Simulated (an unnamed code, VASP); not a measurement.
# MoSe2 in two plane-wave programs, part 2 of 2

One calculation is typed for both programs; each brings its own data sets. How far apart do they land? The cell is taken from a series of runs on this material, whose earlier steps may have relaxed, scaled, displaced or heated it; both programs get it as it stands.

VASP 6.6.1 and the unnamed code.

So far: The structure; the unnamed code: dielectric response, PBEsol.

**3. VASP: dielectric response, PBEsol**

Level of this step: PBEsol, no spin polarisation; plane waves and PAW (Mo_sv, Se) (VASP).

The same cell, functional and mesh now go to VASP, with its own data sets.

Lines of VASP's logs that name or quote its potential files are left out.

Contents of INCAR:

```
SYSTEM = MoSe2
PREC = Accurate
ENCUT = 400
EDIFF = 1E-08
NELM = 120
ISMEAR = 0
SIGMA = 0.01
LREAL = .FALSE.
ALGO = Normal
GGA = PS
NBANDS = 32
LASPH = .TRUE.
LORBIT = 11
LWAVE = .FALSE.
LCHARG = .FALSE.
ISIF = 2
LEPSILON = .TRUE.
GGA_COMPAT = .FALSE.
EFERMI = MIDGAP
KPAR = 2
```

Contents of POSCAR:

```
MoSe2
1.0
    3.2684754721      0.0000000000      0.0000000000
   -1.6342377361      2.8305827905      0.0000000000
    0.0000000000      0.0000000000     13.1086282439
Mo Se
2 4
Direct
    0.6666666667      0.3333333333      0.7500000000
    0.3333333333      0.6666666667      0.2500000000
    0.6666666667      0.3333333333      0.3770001123
    0.3333333333      0.6666666667      0.8770001123
    0.6666666667      0.3333333333      0.1229998877
    0.3333333333      0.6666666667      0.6229998877
```

Contents of KPOINTS:

```
Automatic mesh
0
Gamma
8 8 2
0 0 0
```

Potentials, in the order of the species: Mo_sv and Se (PBE family, release 64).

Run with:

```sh
> mpirun -np 2 vasp_std
```

Numbers of over 12 decimals in the logs are rounded to 6 here.

The program printed:

```text
[banner, memory and clock lines left out]
running    2 mpi-ranks, on    1 nodes
 distrk:  each k-point on    1 cores,    2 groups
 distr:  one band on    1 cores,    1 groups

 POSCAR found type information on POSCAR MoSe
 POSCAR found :  2 types and       6 ions
|                                                                             |
|               ----> ADVICE to this user running VASP <----                  |
|                                                                             |
|     You enforced a specific xc type in the INCAR file but a different       |
|     [... a line on the potential file left out ...]
|     I HOPE YOU KNOW WHAT YOU ARE DOING!                                     |
|                                                                             |

 LDA part: xc-table for (Slater+PW92), standard interpolation
 POSCAR, INCAR and KPOINTS ok, starting setup
 FFT: planning ... GRIDC
 FFT: planning ... GRID_SOFT
 FFT: planning ... GRID
 WAVECAR not read
 entering main loop
       N       E                     dE             d eps       ncg     rms          rms(c)
DAV:   1     0.358850485642E+03    0.35885E+03   -0.25841E+04  1488   0.124E+03
DAV:   2    -0.260834922689E+02   -0.38493E+03   -0.37471E+03  1624   0.332E+02
DAV:   3    -0.449978187676E+02   -0.18914E+02   -0.18744E+02  1624   0.645E+01
DAV:   4    -0.453635373406E+02   -0.36572E+00   -0.36470E+00  1576   0.848E+00
DAV:   5    -0.453706624166E+02   -0.71251E-02   -0.71215E-02  1656   0.107E+00    0.272E+01
DAV:   6    -0.439882187385E+02    0.13824E+01   -0.13732E+01  1384   0.200E+01    0.758E+00
DAV:   7    -0.436423052848E+02    0.34591E+00   -0.87634E+00  1408   0.138E+01    0.696E+00
DAV:   8    -0.432607066435E+02    0.38160E+00   -0.14264E+00  1592   0.629E+00    0.179E+00
DAV:   9    -0.432624350784E+02   -0.17284E-02   -0.12796E-01  1600   0.171E+00    0.101E+00
DAV:  10    -0.432577916604E+02    0.46434E-02   -0.27427E-02  1624   0.991E-01    0.130E-01
DAV:  11    -0.432579404906E+02   -0.14883E-03   -0.96542E-04  1568   0.161E-01    0.652E-02
DAV:  12    -0.432579035264E+02    0.36964E-04   -0.28880E-04  1656   0.948E-02    0.179E-02
DAV:  13    -0.432579115432E+02   -0.80168E-05   -0.34988E-05  1512   0.296E-02    0.147E-02
DAV:  14    -0.432579116587E+02   -0.11551E-06   -0.70514E-06  1680   0.132E-02    0.198E-03
DAV:  15    -0.432579117327E+02   -0.74027E-07   -0.30053E-07  1544   0.275E-03    0.311E-03
DAV:  16    -0.432579117308E+02    0.19572E-08   -0.11984E-07  1584   0.195E-03    0.446E-04
DAV:  17    -0.432579117316E+02   -0.79217E-09   -0.89366E-09  1024   0.439E-04
   1 F= -.43257912E+02 E0= -.43257912E+02  d E =0.000000E+00
 Linear response reoptimize wavefunctions to high precision
DAV:   1    -0.432579117394E+02   -0.78790E-08   -0.20456E-09   960   0.181E-04
DAV:   2    -0.432579117396E+02   -0.12278E-09   -0.36011E-10   832   0.678E-05
DAV:   3    -0.432579117395E+02    0.43656E-10   -0.12255E-10   808   0.338E-05
 Linear response G [H, r] |phi>, progress :
  Direction:   1
       N       E                     dE             d eps       ncg     rms
RMM:   1    -0.269349059673E+03   -0.26935E+03    0.45543E+02  2224   0.217E+02
RMM:   2    -0.245929369315E+03    0.23420E+02   -0.15040E+02  2029   0.515E+01
RMM:   3    -0.247958675279E+03   -0.20293E+01   -0.11934E+01  2415   0.121E+01
RMM:   4    -0.248087434070E+03   -0.12876E+00   -0.95870E-01  2527   0.273E+00
RMM:   5    -0.248095825038E+03   -0.83910E-02   -0.87537E-02  2614   0.867E-01
RMM:   6    -0.248097236528E+03   -0.14115E-02   -0.11043E-02  2611   0.298E-01
RMM:   7    -0.248097307339E+03   -0.70812E-04    0.10032E-03  2712   0.657E-02
RMM:   8    -0.248097326049E+03   -0.18709E-04   -0.71932E-04  2738   0.227E-02
RMM:   9    -0.248097331189E+03   -0.51400E-05   -0.19543E-03  2714   0.104E-02
RMM:  10    -0.248097330104E+03    0.10847E-05   -0.15723E-04  2701   0.604E-03
RMM:  11    -0.248097331275E+03   -0.11711E-05   -0.43379E-04  2614   0.437E-03
RMM:  12    -0.248097328905E+03    0.23697E-05   -0.21616E-04  2569   0.371E-03
RMM:  13    -0.248097329506E+03   -0.60052E-06   -0.32679E-06  2436   0.342E-03
RMM:  14    -0.248097327667E+03    0.18387E-05   -0.13613E-04  2304   0.329E-03
RMM:  15    -0.248097327845E+03   -0.17744E-06    0.80700E-05  2151   0.324E-03
RMM:  16    -0.248097326638E+03    0.12068E-05   -0.16756E-04  2047   0.321E-03
 Linear response G [H, r] |phi>, progress :
  Direction:   2
       N       E                     dE             d eps       ncg     rms
RMM:   1    -0.274353662789E+03   -0.27435E+03    0.36352E+02  2252   0.218E+02
RMM:   2    -0.259648668037E+03    0.14705E+02   -0.16446E+02  2051   0.520E+01
RMM:   3    -0.261955937475E+03   -0.23073E+01   -0.15213E+01  2396   0.127E+01
RMM:   4    -0.261995588599E+03   -0.39651E-01   -0.14285E+00  2557   0.299E+00
[...]
RMM:   6    -0.255800844406E+03   -0.11619E-02   -0.13994E-02  2536   0.298E-01
RMM:   7    -0.255800886142E+03   -0.41736E-04    0.18894E-03  2601   0.662E-02
RMM:   8    -0.255800930301E+03   -0.44158E-04    0.23585E-03  2537   0.214E-02
RMM:   9    -0.255800928998E+03    0.13029E-05   -0.40662E-04  2571   0.993E-03
RMM:  10    -0.255800932706E+03   -0.37088E-05   -0.24981E-04  2476   0.596E-03
RMM:  11    -0.255800933489E+03   -0.78281E-06   -0.29178E-04  2457   0.459E-03
[...]
change of polarisation eV/A/(eV/A) component  2 :    -0.858    11.048    -0.000
 dielectric tensor                  component  2 :    -1.280    17.484    -0.000
 Linear response to external field (no local field effect), progress :
  Direction:   3
       N       E                     dE             d eps       ncg     rms          rms(c)
RMM:   1    -0.319533289253E+01   -0.31953E+01   -0.15945E+01  2686   0.737E+00
RMM:   2    -0.346745620766E+01   -0.27212E+00   -0.17897E-01  2046   0.129E+00
RMM:   3    -0.347173610408E+01   -0.42799E-02   -0.17571E-02  2141   0.248E-01
RMM:   4    -0.347188315561E+01   -0.14705E-03   -0.79794E-04  2231   0.544E-02
RMM:   5    -0.347189616077E+01   -0.13005E-04   -0.64860E-05  2269   0.142E-02
RMM:   6    -0.347189697500E+01   -0.81423E-06   -0.46234E-06  2039   0.381E-03
RMM:   7    -0.347189703382E+01   -0.58819E-07   -0.22400E-06  1839   0.131E-03
RMM:   8    -0.347189703849E+01   -0.46701E-08   -0.26983E-06  1711   0.609E-04
RMM:   9    -0.347189703902E+01   -0.52535E-09   -0.20313E-06  1473   0.459E-04
RMM:  10    -0.347189703785E+01    0.11707E-08   -0.16894E-06  1234   0.422E-04
RMM:  11    -0.347189703946E+01   -0.16078E-08   -0.11759E-06  1123   0.416E-04
RMM:  12    -0.347189703972E+01   -0.26611E-09   -0.98953E-07  1127   0.414E-04
RMM:  13    -0.347189703954E+01    0.18097E-09   -0.11529E-06  1113   0.413E-04
 change of polarisation eV/A/(eV/A) component  3 :    -0.000     0.000     6.944
 dielectric tensor                  component  3 :    -0.000     0.000    11.361
 Linear response to external field, progress :
  Direction:   1
       N       E                     dE             d eps       ncg     rms          rms(c)
RMM:   1    -0.501981067202E+01   -0.50198E+01   -0.31389E+01  5880   0.791E+00
RMM:   2    -0.546495033912E+01   -0.44514E+00   -0.36038E-01  4413   0.151E+00    0.436E+00
RMM:   3    -0.531070339496E+01    0.15425E+00   -0.21719E-01  4385   0.232E+00    0.233E+00
RMM:   4    -0.544881978811E+01   -0.13812E+00   -0.15337E-01  4462   0.221E+00    0.444E-01
RMM:   5    -0.549039068857E+01   -0.41571E-01   -0.34439E-03  4521   0.508E-01    0.669E-02
RMM:   6    -0.549298482254E+01   -0.25941E-02   -0.58365E-03  4616   0.121E-01    0.376E-02
RMM:   7    -0.549270222040E+01    0.28260E-03    0.18309E-03  4514   0.486E-02    0.133E-02
RMM:   8    -0.549358355071E+01   -0.88133E-03    0.37806E-05  4637   0.214E-02    0.391E-03
RMM:   9    -0.549386435186E+01   -0.28080E-03   -0.13656E-04  4746   0.773E-03    0.133E-03
RMM:  10    -0.549385803643E+01    0.63154E-05    0.42558E-05  4994   0.238E-03    0.379E-04
RMM:  11    -0.549389057551E+01   -0.32539E-04   -0.51380E-06  4835   0.924E-04    0.134E-04
RMM:  12    -0.549389329096E+01   -0.27155E-05   -0.74780E-06  4830   0.485E-04    0.503E-05
RMM:  13    -0.549389407019E+01   -0.77923E-06    0.48590E-06  4253   0.345E-04    0.138E-05
RMM:  14    -0.549389310851E+01    0.96169E-06    0.36644E-06  2618   0.294E-04    0.408E-06
 change of polarisation eV/A/(eV/A) component  1 :    10.364    -0.241    -0.000
 dielectric tensor                  component  1 :    16.463    -0.360    -0.000
 Linear response to external field, progress :
  Direction:   2
       N       E                     dE             d eps       ncg     rms          rms(c)
RMM:   1    -0.502579001315E+01   -0.50258E+01   -0.31449E+01  5946   0.790E+00
RMM:   2    -0.546532054604E+01   -0.43953E+00   -0.36037E-01  4404   0.150E+00    0.436E+00
RMM:   3    -0.530764622945E+01    0.15767E+00   -0.18138E-01  4333   0.231E+00    0.233E+00
RMM:   4    -0.544981459189E+01   -0.14217E+00   -0.16269E-01  4415   0.221E+00    0.446E-01
RMM:   5    -0.548817936097E+01   -0.38365E-01    0.54523E-03  4515   0.515E-01    0.990E-02
RMM:   6    -0.549365716225E+01   -0.54778E-02   -0.13493E-02  4512   0.139E-01    0.416E-02
RMM:   7    -0.549269759100E+01    0.95957E-03    0.36638E-04  4512   0.553E-02    0.131E-02
RMM:   8    -0.549355251307E+01   -0.85492E-03    0.36195E-04  4783   0.204E-02    0.432E-03
RMM:   9    -0.549381542260E+01   -0.26291E-03   -0.25200E-04  4716   0.606E-03    0.179E-03
RMM:  10    -0.549384559127E+01   -0.30169E-04    0.70303E-05  4741   0.268E-03    0.617E-04
RMM:  11    -0.549387439188E+01   -0.28801E-04    0.26563E-05  4818   0.113E-03    0.269E-04
RMM:  12    -0.549389688936E+01   -0.22497E-04    0.56467E-06  4837   0.682E-04    0.626E-05
RMM:  13    -0.549389887578E+01   -0.19864E-05    0.71139E-06  4413   0.363E-04    0.238E-05
RMM:  14    -0.549389820866E+01    0.66712E-06    0.58562E-06  3048   0.296E-04    0.820E-06
 change of polarisation eV/A/(eV/A) component  2 :    -0.235    10.364     0.000
 dielectric tensor                  component  2 :    -0.351    16.463     0.000
 Linear response to external field, progress :
  Direction:   3
       N       E                     dE             d eps       ncg     rms          rms(c)
RMM:   1    -0.319533289253E+01   -0.31953E+01   -0.15945E+01  2686   0.737E+00
RMM:   2    -0.346745226969E+01   -0.27212E+00   -0.17892E-01  2043   0.129E+00    0.435E+00
RMM:   3    -0.236278617893E+01    0.11047E+01   -0.46723E+00  2089   0.506E+00    0.141E+00
RMM:   4    -0.233096217496E+01    0.31824E-01   -0.62428E-01  2185   0.158E+00    0.855E-01
RMM:   5    -0.236247689059E+01   -0.31515E-01   -0.10987E-01  1966   0.105E+00    0.319E-01
RMM:   6    -0.237037811863E+01   -0.79012E-02   -0.22146E-02  2035   0.400E-01    0.124E-01
RMM:   7    -0.237888107741E+01   -0.85030E-02   -0.32822E-03  2184   0.140E-01    0.298E-02
RMM:   8    -0.237720242839E+01    0.16786E-02   -0.39236E-04  2192   0.379E-02    0.103E-02
RMM:   9    -0.237733065367E+01   -0.12823E-03   -0.66506E-05  2280   0.134E-02    0.421E-03
RMM:  10    -0.237729702770E+01    0.33626E-04   -0.16566E-05  2233   0.436E-03    0.165E-03
RMM:  11    -0.237729643411E+01    0.59360E-06    0.90027E-06  2290   0.171E-03    0.849E-04
RMM:  12    -0.237729916810E+01   -0.27340E-05    0.60205E-06  2277   0.177E-03    0.515E-04
RMM:  13    -0.237730488086E+01   -0.57128E-05   -0.40700E-06  2152   0.712E-04    0.158E-04
RMM:  14    -0.237730552771E+01   -0.64685E-06    0.11197E-05  2212   0.360E-04    0.297E-05
RMM:  15    -0.237730573252E+01   -0.20480E-06    0.54102E-06  1907   0.250E-04    0.114E-05
RMM:  16    -0.237730630123E+01   -0.56871E-06    0.48147E-06  1167   0.208E-04    0.488E-06
 change of polarisation eV/A/(eV/A) component  3 :    -0.000     0.000     4.498
 dielectric tensor                  component  3 :    -0.000     0.000     7.711
 Born effective charges drift removed
```

Parts of OUTCAR (step 3):

```text
ion  position               nearest neighbor table
   1  0.667  0.333  0.750-   4 2.52   6 2.52   4 2.52   6 2.52   4 2.52   6 2.52
   2  0.333  0.667  0.250-   3 2.52   5 2.52   3 2.52   5 2.52   3 2.52   5 2.52
   3  0.667  0.333  0.377-   2 2.52   2 2.52   2 2.52
   4  0.333  0.667  0.877-   1 2.52   1 2.52   1 2.52
   5  0.667  0.333  0.123-   2 2.52   2 2.52   2 2.52
   6  0.333  0.667  0.623-   1 2.52   1 2.52   1 2.52

  LATTYP: Found a hexagonal cell.
 ALAT       =     3.2684754721
 C/A-ratio  =     4.0106246340

 Subroutine GETGRP returns: Found 24 space group operations
 (whereof 12 operations were pure point group operations)

The static configuration has the point symmetry D_3d.
 The point group associated with its full space group is D_6h.

 Found     20 irreducible k-points:

   k-points           NKPTS =     20   k-points in BZ     NKDIM =     20   number of bands    NBANDS=     32

   dimension x,y,z NGX =    24 NGY =   24 NGZ =   90
   dimension x,y,z NGXF=    48 NGYF=   48 NGZF=  180

   ENCUT  =  400.0 eV  29.40 Ry    5.42 a.u.   5.33  5.33 21.38*2*pi/ulx,y,z

   NELECT =      52.0000    total number of electrons

 k-points in reciprocal lattice and weights: Automatic mesh
   0.00000000  0.00000000  0.00000000       0.008
   0.12500000  0.00000000  0.00000000       0.047
   0.25000000  0.00000000  0.00000000       0.047
   0.37500000  0.00000000  0.00000000       0.047
   0.50000000  0.00000000  0.00000000       0.023
   0.12500000  0.12500000  0.00000000       0.047
   0.25000000  0.12500000  0.00000000       0.094
   0.37500000  0.12500000  0.00000000       0.094
   0.25000000  0.25000000  0.00000000       0.047
[...]
0.25000000  0.25000000  0.50000000       0.047
   0.37500000  0.25000000  0.50000000       0.047

 average (electrostatic) potential at core
       1 -75.3410       2 -75.3410       3 -52.0017       4 -52.0017       5 -52.0017
       6 -52.0017

  Total        0.0722501      0.0722501      0.1220279     -0.0000000     -0.0000000      0.0000000
  in kB        0.9544882      0.9544882      1.6120983     -0.0000000     -0.0000000      0.0000000
  external PRESSURE =       1.1736915 kB  Pullay stress =       0.0000000 kB

  energy-cutoff  :      400.00
  volume of cell :      121.28
      direct lattice vectors                 reciprocal lattice vectors
     3.268475472  0.000000000  0.000000000     0.305953038  0.176642069  0.000000000
    -1.634237736  2.830582790  0.000000000     0.000000000  0.353284138  0.000000000
     0.000000000  0.000000000 13.108628244     0.000000000  0.000000000  0.076285633

 POSITION                                       TOTAL-FORCE (eV/Angst)
 -----------------------------------------------------------------------------------
      1.63424      0.94353      9.83147         0.000000      0.000000      0.000000
     -0.00000      1.88706      3.27716        -0.000000     -0.000000      0.000000
      1.63424      0.94353      4.94195        -0.000000      0.000000      0.045002
     -0.00000      1.88706     11.49627        -0.000000      0.000000      0.045002
      1.63424      0.94353      1.61236        -0.000000     -0.000000     -0.045002
     -0.00000      1.88706      8.16667        -0.000000     -0.000000     -0.045002
 -----------------------------------------------------------------------------------
    total drift:                               -0.000000      0.000000     -0.000000

 MACROSCOPIC STATIC DIELECTRIC TENSOR (including local field effects in DFT)
 ------------------------------------------------------
          16.463241    -0.000000    -0.000000
          -0.000000    16.463241     0.000000
          -0.000000     0.000000     7.711389
 ------------------------------------------------------

 PIEZOELECTRIC TENSOR (including local field effects)  for field in x, y, z        (C/m^2)
          XX          YY          ZZ          XY          YZ          ZX
  --------------------------------------------------------------------------------
  x     0.00000     0.00000     0.00000     0.00000     0.00000     0.00000
  y     0.00000     0.00000     0.00000     0.00000     0.00000     0.00000
  z     0.00000     0.00000     0.00000     0.00000     0.00000     0.00000

 BORN EFFECTIVE CHARGES (including local field effects) (in |e|, cummulative output)
 ---------------------------------------------------------------------------------
 ion    1
    1    -1.86398     0.00000     0.00000
    2     0.00000    -1.86398    -0.00000
    3     0.00000     0.00000    -0.97412
 ion    2
    1    -1.86398     0.00000     0.00000
    2     0.00000    -1.86398    -0.00000
    3     0.00000     0.00000    -0.97412
 ion    3
    1     0.93199    -0.00000     0.00000
    2    -0.00000     0.93199     0.00000
    3     0.00000     0.00000     0.48706
 ion    4
    1     0.93199    -0.00000     0.00000
    2    -0.00000     0.93199     0.00000
    3    -0.00000    -0.00000     0.48706
 ion    5
    1     0.93199    -0.00000    -0.00000
    2    -0.00000     0.93199     0.00000
    3    -0.00000    -0.00000     0.48706
 ion    6
    1     0.93199    -0.00000    -0.00000
    2    -0.00000     0.93199     0.00000
    3     0.00000     0.00000     0.48706
```

This run has no spin polarisation, so a moment on Mo, if there is one, isn't seen.

**4. Comparison**

Known differences besides the potentials themselves: fixed occupations in the unnamed code, narrow Gaussian smearing in VASP; VASP's response is taken on the typed mesh, the unnamed code refines its own for the field response alone; the data sets hold 92 valence electrons in the unnamed code (on its PAW soft_1 files) and 52 in VASP; the cutoff is 420 eV in the unnamed code and 400 eV in VASP; the unnamed code makes its cores anew for this functional, VASP keeps those of its PBE data sets. Total energies have different zeros and are not compared.

The two programs side by side:

```csv
quantity,unnamed code,VASP,difference
ε∞ xx,16.37,16.46,-0.56 %
ε∞ yy,16.37,16.46,-0.56 %
ε∞ zz,7.61,7.71,-1.35 %
```

**5. Summary of results**

* difference in ε∞ zz (dielectric response, PBEsol): -1.3 %

What this shows: The difference in ε∞ zz is -1.3 % (dielectric response, PBEsol), within the 5 % picked in this series as the mark of a large difference. The data sets hold unlike numbers of valence electrons (92 in the unnamed code and 52 in VASP), so part of the differences may come from the potentials. How closely two codes agree says nothing of how well the functional describes the real material.

[Lines on the potential files, build, host, timing and source positions are cut from VASP's logs without a mark.]

[Logs are printed without paths, hosts, clocks, repeated set-up lines and the standing remarks that a program may print on its own settings, such as how far it seeks lower states.]

[Hosts, paths, dates, database ids (printed as entryN), source tags and the programs' standing remarks are cut or masked in the printed files.]

[VASP runs that did not converge can be left out without a line of their own.]
